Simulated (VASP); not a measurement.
# KRb2GaF6 (Fm-3m) in VASP: a series of runs, part 2 of 2

VASP 6.6.1. Earlier steps stand in the parts before.

**3. Single point, r2SCAN (18.00 Å³/atom)**

This run uses another cell than the first one, of 18.00 Å³/atom.

POSCAR

```
KRb2GaF6
1.0
    0.0000000000      4.4812627567      4.4812627567
    4.4812627567      0.0000000000      4.4812627567
    4.4812627567      4.4812627567      0.0000000000
K Rb Ga F
1 2 1 6
Direct
    0.5000000000      0.5000000000      0.5000000000
    0.7500000000      0.7500000000      0.7500000000
    0.2500000000      0.2500000000      0.2500000000
    0.0000000000      0.0000000000      0.0000000000
    0.7870701203      0.2129298797      0.7870701203
    0.2129298797      0.2129298797      0.7870701203
    0.7870701203      0.7870701203      0.2129298797
    0.7870701203      0.2129298797      0.2129298797
    0.2129298797      0.7870701203      0.2129298797
    0.2129298797      0.7870701203      0.7870701203
```

INCAR.step1

```
SYSTEM = KRb2GaF6
PREC     = Accurate       ! precision mode
ENCUT    = 520            ! plane-wave cutoff, eV
ISMEAR   = 0              ! smearing method
SIGMA    = 0.02           ! smearing width, eV
LREAL    = .False.        ! projectors in reciprocal space
LASPH    = .True.         ! aspherical terms in the spheres
NELM     = 80             ! most SCF steps
NBANDS   = 52             ! bands
GGA      = PE             ! functional
ALGO     = Normal         ! electronic algorithm
EDIFF    = 1E-4           ! SCF threshold, eV
LWAVE    = .True.         ! write WAVECAR
LCHARG   = .False.        ! write CHGCAR
```

INCAR.step2

```
SYSTEM = KRb2GaF6
PREC     = Accurate       ! precision mode
ENCUT    = 520            ! plane-wave cutoff, eV
EDIFF    = 1E-6           ! SCF threshold, eV
ISMEAR   = 0              ! smearing method
SIGMA    = 0.02           ! smearing width, eV
LREAL    = .False.        ! projectors in reciprocal space
LASPH    = .True.         ! aspherical terms in the spheres
NELM     = 80             ! most SCF steps
ALGO     = Normal         ! electronic algorithm
ISIF     = 2              ! what is computed and relaxed
LWAVE    = .False.        ! write WAVECAR
LCHARG   = .False.        ! write CHGCAR
METAGGA  = R2SCAN         ! meta-GGA
LMIXTAU  = .True.       
NBANDS   = 52             ! bands
ISTART   = 1
```

KPOINTS

```
regular mesh
0
Gamma
  6 6 6
  0 0 0
```

Potentials or basis: VASP PAW PBE potentials, release 64 (K_sv, Rb_sv, Ga_d, F).

Command:

```bash
$ cat potpaw_PBE.64/K_sv/POTCAR potpaw_PBE.64/Rb_sv/POTCAR potpaw_PBE.64/Ga_d/POTCAR potpaw_PBE.64/F/POTCAR > POTCAR
$ cp INCAR.step1 INCAR
$ mpirun -np 1 vasp_std > vasp.out
$ cp INCAR.step2 INCAR
$ mpirun -np 1 vasp_std > vasp.out
```

OUTCAR:

```text
SYSTEM = KRb2GaF6
   PREC = Accurate
   ENCUT = 520
   EDIFF = 1E-6
   ISMEAR = 0
   LREAL = .False.
   LASPH = .True.
   NELM = 80
   ISIF = 2
   METAGGA = R2SCAN
   ISTART = 1

 ion  position               nearest neighbor table
   1  0.500  0.500  0.500-   5 2.57   6 2.57   7 2.57   8 2.57   9 2.57  10 2.57   3 3.88   3 3.88
                             2 3.88   3 3.88   3 3.88   2 3.88   2 3.88   2 3.88
   2  0.750  0.750  0.750-   5 3.19   7 3.19  10 3.19   7 3.19   8 3.19   9 3.19   5 3.19   6 3.19
                             8 3.19   6 3.19   9 3.19  10 3.19   4 3.88   1 3.88   1 3.88   4 3.88
   3  0.250  0.250  0.250-   5 3.19   7 3.19   8 3.19   7 3.19   9 3.19  10 3.19   5 3.19   6 3.19
[... 1098 lines left out ...]
 -----------------------------------------------------------------------------
  energy-cutoff  :      520.00
  volume of cell :      179.98
      direct lattice vectors                 reciprocal lattice vectors
     0.000000000  4.481262757  4.481262757    -0.111575694  0.111575694  0.111575694
     4.481262757  0.000000000  4.481262757     0.111575694 -0.111575694  0.111575694
     4.481262757  4.481262757  0.000000000     0.111575694  0.111575694 -0.111575694

 POSITION                                       TOTAL-FORCE (eV/Angst)
 -----------------------------------------------------------------------------------
      4.48126      4.48126      4.48126         0.000000      0.000000     -0.000000
      6.72189      6.72189      6.72189         0.000000      0.000000     -0.000000
      2.24063      2.24063      2.24063        -0.000000     -0.000000     -0.000000
      0.00000      0.00000      0.00000         0.000000      0.000000     -0.000000
      4.48126      7.05414      4.48126         0.000000     -0.129226     -0.000000
      4.48126      4.48126      1.90839         0.000000      0.000000      0.129226
      4.48126      4.48126      7.05414         0.000000      0.000000     -0.129226
      1.90839      4.48126      4.48126         0.129226      0.000000     -0.000000
      4.48126      1.90839      4.48126         0.000000      0.129226     -0.000000
      7.05414      4.48126      4.48126        -0.129226      0.000000     -0.000000
 -----------------------------------------------------------------------------------
    total drift:                                0.000000      0.000000     -0.000000

  FREE ENERGIE OF THE ION-ELECTRON SYSTEM (eV)
  ---------------------------------------------------
  free  energy   TOTEN  =       -94.4089211586 eV

  energy  without entropy=      -94.4089211586  energy(sigma->0) =      -94.40892116
```

OSZICAR.step1:

```text
N       E                     dE             d eps       ncg     rms          rms(c)
DAV:   1     0.942412658401E+03    0.94241E+03   -0.39903E+04  1840   0.179E+03
DAV:   2     0.713872696489E+02   -0.87103E+03   -0.81607E+03  2100   0.525E+02
DAV:   3    -0.422083559629E+02   -0.11360E+03   -0.11271E+03  1836   0.173E+02
DAV:   4    -0.497765615347E+02   -0.75682E+01   -0.75359E+01  2616   0.412E+01
DAV:   5    -0.499988466924E+02   -0.22229E+00   -0.22207E+00  2500   0.593E+00    0.133E+01
DAV:   6    -0.447810376623E+02    0.52178E+01   -0.20601E+01  2612   0.333E+01    0.561E+00
DAV:   7    -0.447252599368E+02    0.55778E-01   -0.12569E+00  2120   0.539E+00    0.334E+00
DAV:   8    -0.446718380375E+02    0.53422E-01   -0.23280E-01  2208   0.323E+00    0.590E-01
DAV:   9    -0.446698441911E+02    0.19938E-02   -0.49022E-02  2784   0.135E+00    0.277E-01
DAV:  10    -0.446718254186E+02   -0.19812E-02   -0.72459E-03  2012   0.453E-01    0.685E-02
DAV:  11    -0.446718657199E+02   -0.40301E-04   -0.65320E-04  2220   0.113E-01
   1 F= -.44671866E+02 E0= -.44671866E+02  d E =-.172862E-18
```

Run time: 7.1 min. Hardware: 1 thread of Intel Xeon Platinum 8488C (Sapphire Rapids), shared host; peak memory 0.45 GiB.

What came out:

| Property | Result |
| --- | --- |
| Free energy | -94.4089 eV |
| Pressure | -1.8 GPa |
| Largest force | 0.129 eV/Å |
| Band gap on the k mesh | 6.78 eV |

Forces on the atoms (eV/Å):
```
K    0.000  0.000  0.000
Rb   0.000  0.000  0.000
Rb   0.000  0.000  0.000
Ga   0.000  0.000  0.000
F    0.000 -0.129  0.000
F    0.000  0.000  0.129
F    0.000  0.000 -0.129
F    0.129  0.000  0.000
F    0.000  0.129  0.000
F   -0.129  0.000  0.000
```

Levels at points of the mesh, in eV from the valence-band top:
```csv
k point,band 38,band 39,band 40,band 41,band 42,band 43,band 44,band 45
"(0.00, 0.00, 0.00)",-0.42,0.00,0.00,0.00,6.78,9.75,9.75,10.44
"(0.50, 0.00, 0.00)",-0.37,-0.08,-0.08,-0.07,8.57,9.13,10.81,10.81
"(0.50, 0.50, 0.00)",-0.49,-0.20,-0.20,-0.01,8.84,9.26,9.99,10.20
```

Caveat: the PAW data sets were made with another functional, which shifts forces and pressure a little. A k mesh can miss the band edges.
